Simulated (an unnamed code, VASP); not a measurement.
# Cross-check of CaSe between VASP and the unnamed code

One calculation is typed for both programs; each brings its own data sets. How far apart do they land? The cell is taken from a series of runs on this material, whose earlier steps may have relaxed, scaled, displaced or heated it; both programs get it as it stands.

Method: plane waves, with VASP 6.6.1 beside it; PBE with D3(BJ), in the unnamed code.

**1. The starting structure**

It takes space group Fm-3m (No. 225, cubic). Conventional cell: a = 5.940 Å, b = 5.940 Å, c = 5.940 Å, α = 90.00°, β = 90.00°, γ = 90.00°. Nearest to Ca lie 6 Se at 2.97 Å. Se has 6 Ca at 2.97 Å nearest. Farther neighbours and most contacts between anions are not listed.

As a file:

```
Ca Se
1.0
     0.00000    2.97024    2.97024
     2.97024    0.00000    2.97024
     2.97024    2.97024    0.00000
Ca Se
1 1
Direct
  0.00000 0.00000 0.00000
  0.50000 0.50000 0.50000
```

**2. VASP: relaxation of cell and atoms, PBE with D3(BJ)**

The relaxed volume is the usual yardstick between codes: in a stiff, nearly cubic crystal its relative difference is about their pressure difference at one cell divided by the bulk modulus.

Lines of VASP's logs that name or quote its potential files are left out.

Input file INCAR:

```
PREC     = Accurate       # precision mode
ENCUT    = 600            # plane-wave cutoff, eV
EDIFF    = 1E-6           # SCF threshold, eV
ISMEAR   = 0              # smearing method
SIGMA    = 0.02           # smearing width, eV
LREAL    = False          # projectors in reciprocal space
LASPH    = True           # aspherical terms in the spheres
NELM     = 100            # most SCF steps
ALGO     = Normal         # electronic algorithm
ISIF     = 3              # what is computed and relaxed
LWAVE    = False          # write WAVECAR
LCHARG   = False          # write CHGCAR
GGA      = PE             # functional
IVDW     = 12             # dispersion correction
IBRION   = 2              # ionic algorithm
NSW      = 80             # ionic steps
EDIFFG   = -0.005         # ionic threshold
```

Input file POSCAR:

```
CaSe
1.0
    0.0000000000      2.9702381052      2.9702381052
    2.9702381052      0.0000000000      2.9702381052
    2.9702381052      2.9702381052      0.0000000000
Ca Se
1 1
Direct
    0.0000000000      0.0000000000      0.0000000000
    0.5000000000      0.5000000000      0.5000000000
```

Input file KPOINTS:

```
Automatic mesh
0
Gamma
  8 8 8
```

Potentials, in the order of the species: Ca_sv and Se (PBE family, release 64).

On the command line:

```
$ mpirun -np 1 vasp_std > vasp.out
```

Numbers of over 12 decimals in the logs are rounded to 6 here.

Output:

```text
[banner, memory and clock lines left out]
POSCAR found type information on POSCAR CaSe
 POSCAR found :  2 types and       2 ions
 LDA part: xc-table for (Slater+PW92), standard interpolation
 POSCAR, INCAR and KPOINTS ok, starting setup
 FFT: planning ... GRIDC
 FFT: planning ... GRID_SOFT
 FFT: planning ... GRID
 WAVECAR not read
 entering main loop
N       E                     dE             d eps       ncg     rms          rms(c)
DAV:   1     0.116471858425E+03    0.11647E+03   -0.82397E+03   696   0.137E+03
DAV:   2    -0.368523671870E+01   -0.12016E+03   -0.11426E+03   772   0.296E+02
DAV:   3    -0.927837723376E+01   -0.55931E+01   -0.55367E+01   880   0.609E+01
DAV:   4    -0.962519187407E+01   -0.34681E+00   -0.34626E+00  1264   0.127E+01
DAV:   5    -0.962759690321E+01   -0.24050E-02   -0.24046E-02   836   0.122E+00    0.426E+00
DAV:   6    -0.948740795424E+01    0.14019E+00   -0.29495E-01   864   0.287E+00    0.257E+00
DAV:   7    -0.948099759266E+01    0.64104E-02   -0.13781E-01  1080   0.246E+00    0.769E-01
DAV:   8    -0.948439339498E+01   -0.33958E-02   -0.14318E-02   836   0.101E+00    0.863E-02
DAV:   9    -0.948470240772E+01   -0.30901E-03   -0.94647E-04   888   0.289E-01    0.712E-02
DAV:  10    -0.948485868984E+01   -0.15628E-03   -0.31366E-04   924   0.151E-01    0.222E-02
DAV:  11    -0.948485587453E+01    0.28153E-05   -0.14203E-04   888   0.113E-01    0.118E-02
DAV:  12    -0.948485406340E+01    0.18111E-05   -0.10504E-05   876   0.260E-02    0.260E-03
DAV:  13    -0.948485396653E+01    0.96868E-07   -0.30931E-07   584   0.542E-03
   1 F= -.10182512E+02 E0= -.10182512E+02  d E =-.101825E+02
       N       E                     dE             d eps       ncg     rms          rms(c)
DAV:   1    -0.958679780974E+01   -0.10194E+00   -0.34708E+00   752   0.198E+01    0.206E+00
DAV:   2    -0.949293415901E+01    0.93864E-01   -0.24087E-01   808   0.517E+00    0.104E+00
DAV:   3    -0.946368636817E+01    0.29248E-01   -0.14656E-01  1216   0.345E+00    0.350E-01
DAV:   4    -0.946424401407E+01   -0.55765E-03   -0.34156E-03   852   0.762E-01    0.201E-01
DAV:   5    -0.946542644724E+01   -0.11824E-02   -0.26561E-03  1200   0.360E-01    0.329E-02
DAV:   6    -0.946538354989E+01    0.42897E-04   -0.13567E-04  1080   0.130E-01    0.172E-02
DAV:   7    -0.946538465688E+01   -0.11070E-05   -0.62478E-06   904   0.243E-02    0.504E-03
DAV:   8    -0.946538409598E+01    0.56089E-06   -0.59598E-07   596   0.918E-03
   2 F= -.10190691E+02 E0= -.10190691E+02  d E =-.817870E-02
       N       E                     dE             d eps       ncg     rms          rms(c)
DAV:   1    -0.947217172095E+01   -0.67871E-02   -0.72664E-02   760   0.292E+00    0.287E-01
DAV:   2    -0.947032809813E+01    0.18436E-02   -0.51356E-03   852   0.728E-01    0.154E-01
DAV:   3    -0.946969738988E+01    0.63071E-03   -0.32893E-03  1184   0.519E-01    0.530E-02
DAV:   4    -0.946969931087E+01   -0.19210E-05   -0.87727E-05   852   0.122E-01    0.293E-02
DAV:   5    -0.946971131368E+01   -0.12003E-04   -0.51249E-05  1212   0.582E-02    0.519E-03
DAV:   6    -0.946971298333E+01   -0.16697E-05   -0.33011E-06   872   0.211E-02    0.242E-03
DAV:   7    -0.946971277180E+01    0.21153E-06   -0.17100E-07   488   0.453E-03
   3 F= -.10190947E+02 E0= -.10190947E+02  d E =-.843452E-02
[... lines that VASP prints between these steps are left out, but for these:]
 reached required accuracy - stopping structural energy minimisation
```

OUTCAR, selected parts (step 2):

```text
 ion  position               nearest neighbor table
   1  0.000  0.000  0.000-   2 2.97   2 2.97   2 2.97   2 2.97   2 2.97   2 2.97
   2  0.500  0.500  0.500-   1 2.97   1 2.97   1 2.97   1 2.97   1 2.97   1 2.97

----------------------------------------------------------------------------------------

  volume of cell :      52.4087

  direct lattice vectors                    reciprocal lattice vectors
     0.000000000  2.970238105  2.970238105    -0.168336673  0.168336673  0.168336673
     2.970238105  0.000000000  2.970238105     0.168336673 -0.168336673  0.168336673
     2.970238105  2.970238105  0.000000000     0.168336673  0.168336673 -0.168336673

 Following reciprocal coordinates:
            Coordinates               Weight
  0.000000  0.000000  0.000000      1.000000
  0.125000  0.000000  0.000000      8.000000
  0.250000  0.000000  0.000000      8.000000
  0.375000  0.000000  0.000000      8.000000
  0.500000  0.000000  0.000000      4.000000
  0.125000  0.125000  0.000000      6.000000
  0.250000  0.125000  0.000000     24.000000
  0.375000  0.125000  0.000000     24.000000
  0.500000  0.125000  0.000000     24.000000
 -0.375000  0.125000  0.000000     24.000000
 -0.250000  0.125000  0.000000     24.000000
 -0.125000  0.125000  0.000000     12.000000
  0.250000  0.250000  0.000000      6.000000
  0.375000  0.250000  0.000000     24.000000
  0.500000  0.250000  0.000000     24.000000
 -0.375000  0.250000  0.000000     24.000000
 -0.250000  0.250000  0.000000     12.000000
  0.375000  0.375000  0.000000      6.000000
[...]
2     -18.2208      2.00000
      3     -18.1228      2.00000
      4     -18.1176      2.00000
      5      -8.5695      2.00000
      6      -0.5776      2.00000
      7       1.1706      2.00000
      8       1.3809      2.00000
      9       6.8991      0.00000
     10       8.0698      0.00000
     11       8.2045      0.00000
     12       8.3418      0.00000

 k-point    10 :      -0.3750    0.1250    0.0000
  band No.  band energies     occupation
      1     -37.0998      2.00000
      2     -18.2154      2.00000
      3     -18.1260      2.00000
      4     -18.1136      2.00000
      5      -8.6008      2.00000
      6      -0.4870      2.00000
      7       1.2334      2.00000
      8       1.3734      2.00000
      9       7.0157      0.00000
     10       7.7668      0.00000
     11       8.0698      0.00000
     12       8.5286      0.00000

 k-point    11 :      -0.2500    0.1250    0.0000
  band No.  band energies     occupation
      1     -37.1019      2.00000
      2     -18.1838      2.00000
      3     -18.1240      2.00000
      4     -18.1087      2.00000
      5      -8.8047      2.00000
      6       0.1351      2.00000
      7       1.5693      2.00000
      8       1.6025      2.00000
      9       6.6336      0.00000
     10       7.1018      0.00000
     11       7.7485      0.00000
     12       7.7746      0.00000

 k-point    12 :      -0.1250    0.1250    0.0000
  band No.  band energies     occupation
      1     -37.1046      2.00000
      2     -18.1458      2.00000
      3     -18.1161      2.00000
      4     -18.1057      2.00000
      5      -9.0452      2.00000
      6       1.0439      2.00000
      7       1.9901      2.00000
      8       2.0596      2.00000
      9       6.4960      0.00000
     10       6.6181      0.00000
     11       6.8229      0.00000
     12       7.0970      0.00000

 [... further k-points ...]

------------------------ aborting loop because EDIFF is reached ----------------------------------------

 Edisp (eV)   -0.72123

 E8    (eV) :    -0.3318

  FORCE on cell =-STRESS in cart. coord.  units (eV):
  Direction    XX          YY          ZZ          XY          YZ          ZX
  --------------------------------------------------------------------------------------
  augment    22.20453    22.20453    22.20453    -0.00000    -0.00000    -0.00000
  -------------------------------------------------------------------------------------
  Total       0.00145     0.00145     0.00145     0.00000     0.00000     0.00000
  in kB       0.04565     0.04565     0.04565     0.00000     0.00000     0.00000
  external pressure =        0.05 kB  Pullay stress =        0.00 kB

 VOLUME and BASIS-vectors are now :
 -----------------------------------------------------------------------------
  energy-cutoff  :      600.00
  volume of cell :       50.75
      direct lattice vectors                 reciprocal lattice vectors
    -0.000000000  2.938488884  2.938488884    -0.170155485  0.170155485  0.170155485
     2.938488884 -0.000000000  2.938488884     0.170155485 -0.170155485  0.170155485
     2.938488884  2.938488884  0.000000000     0.170155485  0.170155485 -0.170155485

 POSITION                                       TOTAL-FORCE (eV/Angst)
 -----------------------------------------------------------------------------------
     -0.00000      0.00000      0.00000         0.000000     -0.000000      0.000000
      2.93849      2.93849      2.93849        -0.000000      0.000000     -0.000000
 -----------------------------------------------------------------------------------
    total drift:                                0.000000      0.000000      0.000000

  FREE ENERGIE OF THE ION-ELECTRON SYSTEM (eV)
  ---------------------------------------------------
  free  energy   TOTEN  =       -10.1909466191 eV

  energy  without entropy=      -10.1909466191  energy(sigma->0) =      -10.19094662

 reached required accuracy - stopping structural energy minimisation

[... 12 further parts left out ...]
```

CONTCAR:

```
CaSe
   1.00000000000000
    -0.0000000000000000    2.9384888842607526    2.9384888842607526
     2.9384888842607526   -0.0000000000000000    2.9384888842607526
     2.9384888842607526    2.9384888842607526    0.0000000000000000
  Ca              Se
     1     1
Direct
     0.0000000000000000    0.0000000000000000    0.0000000000000000
     0.5000000000000000    0.5000000000000000    0.5000000000000000
```

**3. The unnamed code: relaxation of cell and atoms, PBE with D3(BJ)**

The unnamed code runs on its default PAW (the set named soft_2) files.

The same cell, functional, mesh and smearing now go to the unnamed code, which takes its cutoff from its data sets.

Input file input.yaml:

```yaml
crystal:
  lattice:
    - [0.0, 2.9702381052, 2.9702381052]
    - [2.9702381052, 0.0, 2.9702381052]
    - [2.9702381052, 2.9702381052, 0.0]
  atoms:
    - { symbol: Ca, position: [0.0, 0.0, 0.0] }
    - { symbol: Se, position: [0.5, 0.5, 0.5] }
kpoints:
  mp_grid: { grid: [8, 8, 8] }
hamiltonian:
  xc: pbe
  dispersion: d3bj
scf:
  occupations: { method: gaussian, width: 0.02 }
output:
  forces: true
  stress: true
  eigenvalues: true
relax:
  adjacent_minimum: "off"
  f_tol: 0.005
  max_steps: 60
  cell: { stress_tol: 0.03 }
```

On the command line:

```
$ dft run input.yaml --threads 4 --pin off --max-ram 8192MiB --backend cpu --events-out ev --progress --plain --runs-dir out
```

Output:

```text
Engine: dft, aarch64-unknown-linux-gnu
Pseudopotentials: kind: paw
Pseudopotential: Ca, paw, valence charge 10, recommended cutoff 420 eV (normal), Ca.paw
Pseudopotential: Se, paw, valence charge 16, recommended cutoff 420 eV (normal), Se.paw
Functional definition: PBE
  parameter kappa = 0.804
  parameter beta = 0.066725
  exchange = pbe_x(kappa = kappa, mu = beta*pi^2/3)
  correlation = pbe_c(beta = beta)
Crystal: 2 atoms, lattice volume = 52.409 Å³
Basis set: ecut = 420 eV, 965 PW (Γ), exchange–correlation on 60×60×60 points (8 copies of the dense FFT grid, shifted against one another)
Bands: 17, of which v1, the nominal top of the filled ones, is band 13 counted from 1 (12 counted from 0)
Symmetry: 48 space group operations
Space group: Fm-3m (ITA 225), of the structure as read, at distance tolerance 3.7e-5 Å
k-points: 29 of 512
Non-local potential: Ca, projectors of the file, l = 0: 3, l = 1: 2, l = 2: 2
Non-local potential: Se, projectors of the file, l = 0: 2, l = 1: 2, l = 2: 3, l = 3: 1
PAW form: soft (Blöchl's): semilocal exchange-correlation on the pseudo side does not see the compensation charge
PAW one-centre angular grid: Ca, 110 points (default); XC on 64 Gauss nodes
PAW one-centre angular grid: Se, 590 points (default); XC on 64 Gauss nodes
Initial density: superposition of atomic densities (neutral atoms: chi_scale 0, normalization atom), corrected by the library's trained network
Initial wavefunctions: pseudopotential atomic-orbital guess
Functional: x = pbe(κ = 0.804, μ = 0.219515), c = pbe(β = 0.066725)
SCF iter   1: F=—  HF=-7290.700344 eV  |F-HF|=—  |Δ(HF+E_count)|=         —  Δρ=5.37e-4  dr2=1.51e-4  ethr=1.77e-3  ⟨swp⟩=7.3  Hψ=2924  notcnv=0
preconditioner: auto → none  [insulator: Δε(μ)=2.053 eV  Ē_g=8.845 eV  σ=0.020 eV  W_gap=1.00  n_scr=14 (ndim 8)  ℏωp=14.5 eV  f_vac=0.002  D(μ)=0.00/eV (n_scr^D=0)  ε∞_Penn≈3.7]
SCF iter   2: F=—  HF=-7290.700279 eV  |F-HF|=—  |Δ(HF+E_count)|=   6.56e-5  Δρ=3.74e-4  dr2=1.43e-4  ethr=5.79e-7  ⟨swp⟩=2.1  Hψ=1151  notcnv=0
SCF iter   3: F=—  HF=-7290.700254 eV  |F-HF|=—  |Δ(HF+E_count)|=   2.42e-5  Δρ=1.22e-4  dr2=4.20e-6  ethr=5.49e-7  ⟨swp⟩=2.1  Hψ=636  notcnv=0
SCF iter   4: F=—  HF=-7290.700265 eV  |F-HF|=—  |Δ(HF+E_count)|=   1.07e-5  Δρ=7.04e-5  dr2=1.97e-6  ethr=1.62e-8  ⟨swp⟩=2.1  Hψ=828  notcnv=0
SCF iter   5: F=—  HF=-7290.700267 eV  |F-HF|=—  |Δ(HF+E_count)|=   2.10e-6  Δρ=2.11e-5  dr2=2.70e-7  ethr=7.58e-9  ⟨swp⟩=2.1  Hψ=593  notcnv=0
SCF iter   6: F=-7290.700267 eV  HF=-7290.700267 eV  |F-HF|=3.83e-8  |Δ(HF+E_count)|=   2.41e-8  Δρ=5.69e-6  dr2=3.30e-8  ethr=3.85e-10  ⟨swp⟩=5.1  Hψ=2280  notcnv=0
SCF 1 converged in 6 iterations: F = -7290.700267 eV  dr2 = 3.30e-8
  greatest PAW one-centre occupation: 1.000 electrons in one spin orbital (limit 2), on the Se atom at site 1 (counted from 0), in its partial waves of l = 2
relax step   1: F+E_penalty+E_count = -7290.70026722 eV  Δ(F+E_penalty+E_count) = +0.000e0 eV  max|allowed force component| = 1.824e-30 eV/Å  Δτ_max = 0.0000 Å  P = -1.767 GPa  Ω = 52.409 Å³  (6 SCF iters, dr2 threshold 1.00e-7 eV, accepted)
[...]
relax step   2: F+E_penalty+E_count = -7290.70957981 eV  Δ(F+E_penalty+E_count) = -9.313e-3 eV  max|allowed force component| = 6.409e-31 eV/Å  Δτ_max = 0.0000 Å  P = +0.693 GPa  Ω = 49.905 Å³  energy of the carried Pulay correction = +1.076e-4 eV  (5 SCF iters, dr2 threshold 2.00e-7 eV, accepted)
[...]
relax step   3: F+E_penalty+E_count = -7290.71092226 eV  Δ(F+E_penalty+E_count) = -1.342e-3 eV  max|allowed force component| = 7.642e-31 eV/Å  Δτ_max = 0.0000 Å  P = -0.039 GPa  Ω = 50.585 Å³  energy of the carried Pulay correction = +7.779e-5 eV  (5 SCF iters, dr2 threshold 2.00e-7 eV, accepted)
[...]
relax step   4: F+E_penalty+E_count = -7290.71092836 eV  Δ(F+E_penalty+E_count) = -6.102e-6 eV  max|allowed force component| = 5.506e-31 eV/Å  Δτ_max = 0.0000 Å  P = -0.001 GPa  Ω = 50.549 Å³  energy of the carried Pulay correction = +7.938e-5 eV  (4 SCF iters, dr2 threshold 3.77e-9 eV, accepted)
[...]
relax step   5: F+E_penalty+E_count = -7290.71084990 eV  Δ(F+E_penalty+E_count) = +7.847e-5 eV  max|allowed force component| = 1.274e-30 eV/Å  Δτ_max = 0.0000 Å  P = -0.001 GPa  Ω = 50.549 Å³  stress off target by 9.03e-4 GPa  SCF on the basis re-selected at this cell (its energy is not comparable with the rows above)  (5 SCF iters)
basis re-selected at this cell: Δ(F+E_penalty+E_count) = +7.847e-5 eV, ΔP = -0.000 GPa vs the last step (what re-selecting the basis moved, of the pressure what is left beyond the Pulay correction that the steps carried, after the strain that the cell walked since its last selection, with what the two solves' SCF thresholds leave and, on support functions, any second-order correction that the steps lacked; it is no m [...]
SCF converged after 5 iterations
Free energy (F): -7290.710850 eV
Harris-Foulkes:  -7290.710850 eV  (|F-HF|=1.82e-12)
Internal energy: -7290.710850 eV  (E = F + TS)
E sigma→0 (E₀):  -7290.710850 eV
Fermi energy:    8.338213 eV
--- Per-component energies (eV) ---
  E_band       = -503.902526
  E_kinetic    = 399.391490
  E_local      = -3173.646992  (includes V_loc(G=0)·N_el)
  E_nonlocal   = -533.266838
  E_hartree    = 1460.008505
  E_xc         = -243.545350
  E_vxc        = -272.163555  (∫ρ·V_xc dr)
  E_paw        = -2768.965058  (= ΣΔE_a)
  E_vpaw       = 155.767003  (= ΣTr[D̂ρ^β])
  E_aug_tail   = -0.000610  (compensation charges beyond the density's cutoff)
  E_ewald      = -2429.961659
  E_disp       = -0.724337  (pairwise vdW)
  E_smearing   = -0.000000  (= −TS)
  E_closure    = -0.000000  (closes the sum)
  Σ components = -7290.710850   (vs F -7290.710850, Δ=0.00e0)
--- Forces (eV/Å), atoms counted from 1 ---
  atom   1  Ca    -0.00000000    -0.00000000     0.00000000
  atom   2  Se     0.00000000    -0.00000000    -0.00000000
  max |Σ_I F_I| component: 1.92e-30 eV/Å
--- Stress (GPa, compression-positive) ---
       -0.000903      -0.000000      -0.000000
        0.000000      -0.000903      -0.000000
       -0.000000      -0.000000      -0.000903
  P = ⅓ Tr σ = -0.0009 GPa (-0.009 kbar)
--- Band table (eV; the first three rows and the last of 29) ---
  k-point 0: bands = [... 9 lower, -4.5297, 7.3501, 7.3501, 7.3501, 10.8251, 11.0532, 11.0532, 11.0532]
  k-point 1: bands = [... 9 lower, -4.4316, 6.5684, 7.0993, 7.0993, 10.9937, 11.2714, 11.2714, 11.7803]
  k-point 2: bands = [... 9 lower, -4.1825, 5.3019, 6.6210, 6.6210, 11.0988, 11.8035, 11.8035, 13.0938]
  k-point 28: bands = [... 9 lower, -3.8281, 5.3182, 5.3182, 5.6285, 11.7744, 11.7744, 12.6662, 13.1749]
--- Relaxed structure (4 steps of the walk, 4 accepted, 1 SCFs on fresh bases) ---
  F+E_penalty+E_count = -7290.71084990 eV   max|allowed force component| = 1.274e-30 eV/Å   (the final SCF, on the basis selected at the relaxed cell)
  cell:  # Å, volume = 50.5489 Å³
    - [0, 2.934678, 2.934678]
    - [2.934678, 0, 2.934678]
    - [2.934678, 2.934678, 0]
  atoms:
    - { symbol: Ca, position: [0, 0, 0] }
    - { symbol: Se, position: [0.5, 0.5, 0.5] }
```

Wall time 2.2 s (4 threads of Arm Neoverse V2, shared host); peak memory 0.3 GiB.

In the SCF lines HF is the Harris–Foulkes energy and dr2 the Hartree energy of the density residual, in eV; the loop may stop once dr2 is under the threshold and the program's other checks hold. Hψ counts applications of the Hamiltonian.

**4. Differences**

Known differences besides the potentials themselves: the data sets hold 26 valence electrons in the unnamed code (on its default PAW (the set named soft_2) files) and 16 in VASP; the cutoff is 420 eV in the unnamed code and 600 eV in VASP; the unnamed code adds a Pulay correction to the stress that steers its cell, VASP none. Total energies have different zeros and are not compared.

Compared:

```csv
quantity,unnamed code,VASP,difference
volume (Å³),50.55,50.75,-0.39 %
"edge a after relaxation, in the typed setting (Å)",4.150,4.156,-0.13 %
```

**5. Outcome**

```
difference in volume (relaxation of cell and atoms, PBE with D3(BJ)) : -0.39 %
```

**Reading.** The difference in volume is -0.39 % (relaxation of cell and atoms, PBE with D3(BJ)), within the 1.2 % picked in this series as the mark of a large difference, as far as the stopping tolerances let one tell. The data sets hold unlike numbers of valence electrons (26 in the unnamed code and 16 in VASP), so part of the differences may come from the potentials. Such differences can come from data sets, numerical settings and the points named under the comparisons, not from the functional's error against experiment.

[Lines on the potential files, build, host, timing and source positions are cut from VASP's logs without a mark.]

[Logs are printed without paths, hosts, clocks, repeated set-up lines and the standing remarks that a program may print on its own settings, such as how far it seeks lower states.]

[Hosts, paths, dates, database ids (printed as entryN), source tags and the programs' standing remarks are cut or masked in the printed files.]

[VASP runs that did not converge can be left out without a line of their own.]
